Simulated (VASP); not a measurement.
# HfB2: molecular dynamics, part 2 of 3

How do the atoms of HfB2 move at these temperatures? The start is a cell from a database of measured crystal structures.

VASP 6.6.1; PBEsol; plane waves and PAW (Hf, B).

So far. Step 2 (Relax the host): The run ended after 4 ionic steps, 0.006 eV below its first step, once forces and stress met EDIFFG = -0.02.

## Step 3: Molecular dynamics

System of this step: HfB2. Symmetry: P6/mmm, No. 191, hexagonal system. The conventional cell has a = 3.128 Å, b = 3.128 Å, c = 3.454 Å, α = 90.00°, β = 90.00°, γ = 120.00°. Nearest to Hf lie 12 B at 2.50 Å. Nearest to B lie 3 B at 1.81 Å and 6 Hf at 2.50 Å. Farther neighbours are not listed.

Few k-points, a looser threshold and, at fixed cell, a modest cutoff make many steps affordable, at some cost in the accuracy of forces and more in that of pressure. The electronic smearing is set to the highest ionic temperature of the stage, and to no less than 300 K.

Input file INCAR:

```
SYSTEM = HfB2
PREC = Normal
ENCUT = 420
EDIFF = 1E-04
NELM = 120
ISMEAR = -1
SIGMA = 0.0431
LREAL = Auto
ALGO = VeryFast
GGA = PS
NBANDS = 88
LASPH = .TRUE.
LWAVE = .FALSE.
LCHARG = .FALSE.
KPAR = 4
IBRION = 0
NSW = 210
POTIM = 1
TEBEG = 500
TEEND = 500
ISYM = 0
ISIF = 3
NELMIN = 4
MAXMIX = 40
NBLOCK = 1
RANDOM_SEED = 590782 0 0
NWRITE = 1
MDALGO = 3
LANGEVIN_GAMMA = 10 10
LANGEVIN_GAMMA_L = 10
PMASS = 100
PSTRESS = 0
```

Input file POSCAR:

```
HfB2
1.0
   -4.6914067368      2.7085849424      3.4540135910
    4.6914067368     -2.7085849424      3.4540135910
    4.6914067368      8.1257548272    -10.3620407730
Hf B
12 24
Direct
    0.0000000000      0.0000000000      0.0000000000
    0.5000000000      0.5000000000      0.0000000000
    0.5000000000      0.0000000000      0.1666666667
    0.0000000000      0.5000000000      0.1666666667
    0.0000000000      0.0000000000      0.3333333333
    0.5000000000      0.5000000000      0.3333333333
    0.5000000000      0.0000000000      0.5000000000
    0.0000000000      0.5000000000      0.5000000000
    0.0000000000      0.0000000000      0.6666666667
    0.5000000000      0.5000000000      0.6666666667
    0.5000000000      0.0000000000      0.8333333333
    0.0000000000      0.5000000000      0.8333333333
    0.4166666667      0.5833333334      0.1666666667
    0.9166666666      0.0833333334      0.1666666667
    0.9166666666      0.5833333334      0.3333333333
    0.4166666666      0.0833333333      0.3333333333
    0.4166666667      0.5833333334      0.5000000000
    0.9166666666      0.0833333334      0.5000000000
    0.9166666666      0.5833333333      0.6666666667
    0.4166666666      0.0833333334      0.6666666667
    0.4166666667      0.5833333334      0.8333333333
    0.9166666666      0.0833333334      0.8333333333
    0.9166666666      0.5833333333      0.0000000000
    0.4166666666      0.0833333333      0.0000000000
    0.5833333334      0.4166666666      0.1666666667
    0.0833333333      0.9166666666      0.1666666667
    0.0833333334      0.4166666666      0.3333333333
    0.5833333333      0.9166666666      0.3333333333
    0.5833333334      0.4166666667      0.5000000000
    0.0833333333      0.9166666666      0.5000000000
    0.0833333333      0.4166666666      0.6666666667
    0.5833333333      0.9166666666      0.6666666667
    0.5833333334      0.4166666666      0.8333333333
    0.0833333333      0.9166666666      0.8333333333
    0.0833333334      0.4166666666      0.0000000000
    0.5833333333      0.9166666666      0.0000000000
```

Input file KPOINTS:

```
Automatic mesh
0
Gamma
2 2 2
0 0 0
```

Potentials, in the order of the species: Hf and B (PBE family, release 64).

Launch:

```bash
$ mpirun -np 4 vasp_std
```

The program printed:

```text
[banner, memory and clock lines left out]
running    4 mpi-ranks, on    1 nodes
 distrk:  each k-point on    1 cores,    4 groups
 distr:  one band on    1 cores,    1 groups

 POSCAR found type information on POSCAR HfB
 POSCAR found :  2 types and      36 ions
 [... a notice as in an earlier step ...]

 LDA part: xc-table for (Slater+PW92), standard interpolation
 POSCAR, INCAR and KPOINTS ok, starting setup
 FFT: planning ... GRIDC
 FFT: planning ... GRID_SOFT
 FFT: planning ... GRID
 WAVECAR not read
 prediction of wavefunctions initialized - no I/O
 entering main loop
       N       E                     dE             d eps       ncg     rms          rms(c)
RMM:   1     0.595070922679E+03    0.59507E+03   -0.33024E+04   704   0.853E+02
RMM:   2    -0.928492750776E+02   -0.68792E+03   -0.67951E+03   704   0.192E+02
RMM:   3    -0.281518128211E+03   -0.18867E+03   -0.17911E+03   704   0.795E+01
RMM:   4    -0.336323383837E+03   -0.54805E+02   -0.48620E+02   704   0.490E+01
RMM:   5    -0.353648067895E+03   -0.17325E+02   -0.15791E+02   704   0.252E+01
RMM:   6    -0.359249734904E+03   -0.56017E+01   -0.51222E+01   704   0.147E+01
RMM:   7    -0.361189194106E+03   -0.19395E+01   -0.17833E+01   704   0.773E+00
RMM:   8    -0.361926705610E+03   -0.73751E+00   -0.67066E+00   704   0.461E+00
RMM:   9    -0.362326946490E+03   -0.40024E+00   -0.37534E+00  1457   0.259E+00
RMM:  10    -0.362425607017E+03   -0.98661E-01   -0.84915E-01  1452   0.108E+00
RMM:  11    -0.362436771572E+03   -0.11165E-01   -0.77208E-02  1431   0.428E-01
RMM:  12    -0.362438935274E+03   -0.21637E-02   -0.20674E-02  1408   0.194E-01    0.726E+01
RMM:  13    -0.338331422244E+03    0.24108E+02   -0.61047E+01  2368   0.143E+01    0.363E+01
RMM:  14    -0.335851379406E+03    0.24800E+01   -0.13399E+01  2301   0.652E+00    0.527E+00
RMM:  15    -0.335459790531E+03    0.39159E+00   -0.17873E+00  1864   0.260E+00    0.135E+00
RMM:  16    -0.335446739837E+03    0.13051E-01   -0.34317E-02  1408   0.494E-01    0.259E-01
RMM:  17    -0.335446724210E+03    0.15626E-04   -0.11408E-02  1408   0.221E-01    0.245E-01
RMM:  18    -0.335446453284E+03    0.27093E-03   -0.11945E-03  1413   0.889E-02    0.373E-02
RMM:  19    -0.335446440566E+03    0.12718E-04   -0.26389E-04  1019   0.363E-02
      1 T=   506. E= -.33289677E+03 F= -.33544644E+03 E0= -.33543013E+03  EK= 0.25497E+01 SP= 0.00E+00 SK= 0.00E+00
 bond charge predicted
       N       E                     dE             d eps       ncg     rms          rms(c)
RMM:   1    -0.335410699027E+03    0.35754E-01   -0.24025E+00  1408   0.487E+00    0.496E-01
RMM:   2    -0.335413464273E+03   -0.27652E-02   -0.68758E-02  1408   0.906E-01    0.246E-01
RMM:   3    -0.335413247364E+03    0.21691E-03   -0.10399E-02  1418   0.262E-01    0.126E-01
RMM:   4    -0.335413336252E+03   -0.88888E-04   -0.17239E-03  1426   0.101E-01    0.672E-02
RMM:   5    -0.335413378456E+03   -0.42203E-04   -0.59625E-04  1245   0.516E-02
      2 T=   497. E= -.33290811E+03 F= -.33541338E+03 E0= -.33539712E+03  EK= 0.25053E+01 SP= 0.00E+00 SK= 0.00E+00
[... from here on, the cycles between the ionic steps are left out ...]
      4 T=   470. E= -.33286878E+03 F= -.33523809E+03 E0= -.33522229E+03  EK= 0.23693E+01 SP= 0.00E+00 SK= 0.00E+00
      7 T=   396. E= -.33279450E+03 F= -.33478988E+03 E0= -.33477542E+03  EK= 0.19954E+01 SP= 0.00E+00 SK= 0.00E+00
     10 T=   309. E= -.33281653E+03 F= -.33437294E+03 E0= -.33435957E+03  EK= 0.15564E+01 SP= 0.00E+00 SK= 0.00E+00
     13 T=   279. E= -.33274443E+03 F= -.33415246E+03 E0= -.33413955E+03  EK= 0.14080E+01 SP= 0.00E+00 SK= 0.00E+00
     16 T=   287. E= -.33264050E+03 F= -.33408799E+03 E0= -.33407546E+03  EK= 0.14475E+01 SP= 0.00E+00 SK= 0.00E+00
     19 T=   356. E= -.33235229E+03 F= -.33414767E+03 E0= -.33413519E+03  EK= 0.17954E+01 SP= 0.00E+00 SK= 0.00E+00
     22 T=   425. E= -.33208982E+03 F= -.33423049E+03 E0= -.33421780E+03  EK= 0.21407E+01 SP= 0.00E+00 SK= 0.00E+00
     25 T=   427. E= -.33206617E+03 F= -.33421700E+03 E0= -.33420400E+03  EK= 0.21508E+01 SP= 0.00E+00 SK= 0.00E+00
     28 T=   382. E= -.33216541E+03 F= -.33409112E+03 E0= -.33407816E+03  EK= 0.19257E+01 SP= 0.00E+00 SK= 0.00E+00
     31 T=   344. E= -.33216845E+03 F= -.33390176E+03 E0= -.33388899E+03  EK= 0.17333E+01 SP= 0.00E+00 SK= 0.00E+00
     34 T=   340. E= -.33195027E+03 F= -.33366506E+03 E0= -.33365251E+03  EK= 0.17148E+01 SP= 0.00E+00 SK= 0.00E+00
     37 T=   291. E= -.33191042E+03 F= -.33337941E+03 E0= -.33336716E+03  EK= 0.14690E+01 SP= 0.00E+00 SK= 0.00E+00
     40 T=   271. E= -.33179629E+03 F= -.33316178E+03 E0= -.33315002E+03  EK= 0.13655E+01 SP= 0.00E+00 SK= 0.00E+00
     43 T=   274. E= -.33170517E+03 F= -.33308739E+03 E0= -.33307627E+03  EK= 0.13822E+01 SP= 0.00E+00 SK= 0.00E+00
     46 T=   278. E= -.33172121E+03 F= -.33312330E+03 E0= -.33311276E+03  EK= 0.14021E+01 SP= 0.00E+00 SK= 0.00E+00
     49 T=   331. E= -.33161587E+03 F= -.33328244E+03 E0= -.33327260E+03  EK= 0.16666E+01 SP= 0.00E+00 SK= 0.00E+00
     52 T=   361. E= -.33163414E+03 F= -.33345628E+03 E0= -.33344689E+03  EK= 0.18221E+01 SP= 0.00E+00 SK= 0.00E+00
     55 T=   388. E= -.33163673E+03 F= -.33359256E+03 E0= -.33358310E+03  EK= 0.19558E+01 SP= 0.00E+00 SK= 0.00E+00
     58 T=   402. E= -.33159747E+03 F= -.33362524E+03 E0= -.33361523E+03  EK= 0.20278E+01 SP= 0.00E+00 SK= 0.00E+00
     61 T=   403. E= -.33152254E+03 F= -.33355542E+03 E0= -.33354435E+03  EK= 0.20329E+01 SP= 0.00E+00 SK= 0.00E+00
     64 T=   376. E= -.33161133E+03 F= -.33350592E+03 E0= -.33349351E+03  EK= 0.18946E+01 SP= 0.00E+00 SK= 0.00E+00
     67 T=   344. E= -.33181075E+03 F= -.33354650E+03 E0= -.33353291E+03  EK= 0.17358E+01 SP= 0.00E+00 SK= 0.00E+00
     70 T=   363. E= -.33185664E+03 F= -.33368624E+03 E0= -.33367215E+03  EK= 0.18296E+01 SP= 0.00E+00 SK= 0.00E+00
     73 T=   439. E= -.33168193E+03 F= -.33389283E+03 E0= -.33387873E+03  EK= 0.22109E+01 SP= 0.00E+00 SK= 0.00E+00
     76 T=   442. E= -.33179336E+03 F= -.33402306E+03 E0= -.33400898E+03  EK= 0.22297E+01 SP= 0.00E+00 SK= 0.00E+00
     79 T=   435. E= -.33183597E+03 F= -.33402821E+03 E0= -.33401385E+03  EK= 0.21922E+01 SP= 0.00E+00 SK= 0.00E+00
     82 T=   448. E= -.33168221E+03 F= -.33394024E+03 E0= -.33392541E+03  EK= 0.22580E+01 SP= 0.00E+00 SK= 0.00E+00
     85 T=   438. E= -.33164666E+03 F= -.33385255E+03 E0= -.33383747E+03  EK= 0.22059E+01 SP= 0.00E+00 SK= 0.00E+00
     88 T=   417. E= -.33175293E+03 F= -.33385718E+03 E0= -.33384249E+03  EK= 0.21042E+01 SP= 0.00E+00 SK= 0.00E+00
     91 T=   399. E= -.33191166E+03 F= -.33392123E+03 E0= -.33390734E+03  EK= 0.20096E+01 SP= 0.00E+00 SK= 0.00E+00
     94 T=   416. E= -.33189558E+03 F= -.33399350E+03 E0= -.33398061E+03  EK= 0.20979E+01 SP= 0.00E+00 SK= 0.00E+00
     97 T=   421. E= -.33189080E+03 F= -.33401465E+03 E0= -.33400256E+03  EK= 0.21238E+01 SP= 0.00E+00 SK= 0.00E+00
    100 T=   432. E= -.33172870E+03 F= -.33390437E+03 E0= -.33389279E+03  EK= 0.21757E+01 SP= 0.00E+00 SK= 0.00E+00
    103 T=   380. E= -.33179267E+03 F= -.33370871E+03 E0= -.33369739E+03  EK= 0.19160E+01 SP= 0.00E+00 SK= 0.00E+00
    106 T=   344. E= -.33183850E+03 F= -.33357349E+03 E0= -.33356222E+03  EK= 0.17350E+01 SP= 0.00E+00 SK= 0.00E+00
    109 T=   344. E= -.33183836E+03 F= -.33357131E+03 E0= -.33355997E+03  EK= 0.17330E+01 SP= 0.00E+00 SK= 0.00E+00
    112 T=   361. E= -.33186757E+03 F= -.33368967E+03 E0= -.33367814E+03  EK= 0.18221E+01 SP= 0.00E+00 SK= 0.00E+00
    115 T=   386. E= -.33185324E+03 F= -.33379851E+03 E0= -.33378671E+03  EK= 0.19453E+01 SP= 0.00E+00 SK= 0.00E+00
    118 T=   367. E= -.33194492E+03 F= -.33379276E+03 E0= -.33378073E+03  EK= 0.18478E+01 SP= 0.00E+00 SK= 0.00E+00
    121 T=   331. E= -.33199494E+03 F= -.33366253E+03 E0= -.33365018E+03  EK= 0.16676E+01 SP= 0.00E+00 SK= 0.00E+00
    124 T=   326. E= -.33190879E+03 F= -.33355282E+03 E0= -.33354024E+03  EK= 0.16440E+01 SP= 0.00E+00 SK= 0.00E+00
    127 T=   368. E= -.33166188E+03 F= -.33351541E+03 E0= -.33350270E+03  EK= 0.18535E+01 SP= 0.00E+00 SK= 0.00E+00
    130 T=   352. E= -.33173376E+03 F= -.33350602E+03 E0= -.33349318E+03  EK= 0.17723E+01 SP= 0.00E+00 SK= 0.00E+00
    133 T=   347. E= -.33181846E+03 F= -.33356931E+03 E0= -.33355643E+03  EK= 0.17508E+01 SP= 0.00E+00 SK= 0.00E+00
    136 T=   376. E= -.33180109E+03 F= -.33369661E+03 E0= -.33368374E+03  EK= 0.18955E+01 SP= 0.00E+00 SK= 0.00E+00
    139 T=   397. E= -.33179280E+03 F= -.33379208E+03 E0= -.33377925E+03  EK= 0.19993E+01 SP= 0.00E+00 SK= 0.00E+00
    142 T=   402. E= -.33171682E+03 F= -.33374267E+03 E0= -.33372987E+03  EK= 0.20258E+01 SP= 0.00E+00 SK= 0.00E+00
    145 T=   384. E= -.33169266E+03 F= -.33363007E+03 E0= -.33361733E+03  EK= 0.19374E+01 SP= 0.00E+00 SK= 0.00E+00
    148 T=   374. E= -.33170396E+03 F= -.33359040E+03 E0= -.33357783E+03  EK= 0.18864E+01 SP= 0.00E+00 SK= 0.00E+00
    151 T=   414. E= -.33156972E+03 F= -.33365809E+03 E0= -.33364577E+03  EK= 0.20884E+01 SP= 0.00E+00 SK= 0.00E+00
    154 T=   429. E= -.33157247E+03 F= -.33373761E+03 E0= -.33372550E+03  EK= 0.21651E+01 SP= 0.00E+00 SK= 0.00E+00
    157 T=   429. E= -.33161454E+03 F= -.33377495E+03 E0= -.33376287E+03  EK= 0.21604E+01 SP= 0.00E+00 SK= 0.00E+00
    160 T=   413. E= -.33172190E+03 F= -.33380372E+03 E0= -.33379162E+03  EK= 0.20818E+01 SP= 0.00E+00 SK= 0.00E+00
    163 T=   448. E= -.33160333E+03 F= -.33386317E+03 E0= -.33385111E+03  EK= 0.22598E+01 SP= 0.00E+00 SK= 0.00E+00
    166 T=   466. E= -.33152917E+03 F= -.33387735E+03 E0= -.33386597E+03  EK= 0.23482E+01 SP= 0.00E+00 SK= 0.00E+00
    169 T=   449. E= -.33150201E+03 F= -.33376371E+03 E0= -.33375323E+03  EK= 0.22617E+01 SP= 0.00E+00 SK= 0.00E+00
    172 T=   371. E= -.33168181E+03 F= -.33354981E+03 E0= -.33354056E+03  EK= 0.18680E+01 SP= 0.00E+00 SK= 0.00E+00
    175 T=   322. E= -.33174021E+03 F= -.33336438E+03 E0= -.33335563E+03  EK= 0.16242E+01 SP= 0.00E+00 SK= 0.00E+00
    178 T=   305. E= -.33176332E+03 F= -.33329956E+03 E0= -.33329091E+03  EK= 0.15362E+01 SP= 0.00E+00 SK= 0.00E+00
    181 T=   303. E= -.33182996E+03 F= -.33335568E+03 E0= -.33334704E+03  EK= 0.15257E+01 SP= 0.00E+00 SK= 0.00E+00
    184 T=   346. E= -.33176633E+03 F= -.33350917E+03 E0= -.33350024E+03  EK= 0.17428E+01 SP= 0.00E+00 SK= 0.00E+00
    187 T=   378. E= -.33177293E+03 F= -.33368043E+03 E0= -.33367038E+03  EK= 0.19075E+01 SP= 0.00E+00 SK= 0.00E+00
    190 T=   423. E= -.33164379E+03 F= -.33377378E+03 E0= -.33376197E+03  EK= 0.21300E+01 SP= 0.00E+00 SK= 0.00E+00
    193 T=   438. E= -.33151171E+03 F= -.33371854E+03 E0= -.33370553E+03  EK= 0.22068E+01 SP= 0.00E+00 SK= 0.00E+00
    196 T=   397. E= -.33158021E+03 F= -.33357961E+03 E0= -.33356657E+03  EK= 0.19994E+01 SP= 0.00E+00 SK= 0.00E+00
    199 T=   390. E= -.33153510E+03 F= -.33350235E+03 E0= -.33348966E+03  EK= 0.19673E+01 SP= 0.00E+00 SK= 0.00E+00
    202 T=   428. E= -.33145005E+03 F= -.33360643E+03 E0= -.33359388E+03  EK= 0.21564E+01 SP= 0.00E+00 SK= 0.00E+00
    205 T=   441. E= -.33157570E+03 F= -.33379646E+03 E0= -.33378363E+03  EK= 0.22208E+01 SP= 0.00E+00 SK= 0.00E+00
    208 T=   474. E= -.33150024E+03 F= -.33388775E+03 E0= -.33387450E+03  EK= 0.23875E+01 SP= 0.00E+00 SK= 0.00E+00
    209 T=   464. E= -.33151945E+03 F= -.33385962E+03 E0= -.33384646E+03  EK= 0.23402E+01 SP= 0.00E+00 SK= 0.00E+00
 bond charge predicted
 prediction of wavefunctions
       N       E                     dE             d eps       ncg     rms          rms(c)
RMM:   1    -0.333803285151E+03    0.56334E-01   -0.78229E-02  1408   0.886E-01    0.996E-02
RMM:   2    -0.333803265469E+03    0.19682E-04   -0.27340E-03  1408   0.177E-01    0.375E-02
RMM:   3    -0.333803269245E+03   -0.37760E-05   -0.48548E-04  1190   0.543E-02    0.161E-02
RMM:   4    -0.333803271928E+03   -0.26831E-05   -0.73341E-05   928   0.211E-02
    210 T=   453. E= -.33152186E+03 F= -.33380327E+03 E0= -.33379035E+03  EK= 0.22814E+01 SP= 0.00E+00 SK= 0.00E+00
 bond charge predicted
 prediction of wavefunctions
 wavefunctions rotated
```

Elapsed: 27 min, on 4 MPI ranks of Intel Xeon 6975P-C (Granite Rapids), shared host; peak memory 2.3 GiB; 1.8 h of CPU time.

(Part 2 of 3 ends here.)

[Lines on the potential files, build, host, timing and source positions are cut from VASP's logs without a mark.]

[Logs are printed without paths, hosts, clocks, repeated set-up lines and the standing remarks that a program may print on its own settings, such as how far it seeks lower states.]

[Hosts, paths, dates, database ids (printed as entryN), source tags and the programs' standing remarks are cut or masked in the printed files.]

[Runs that stopped without an error message from VASP are left out.]
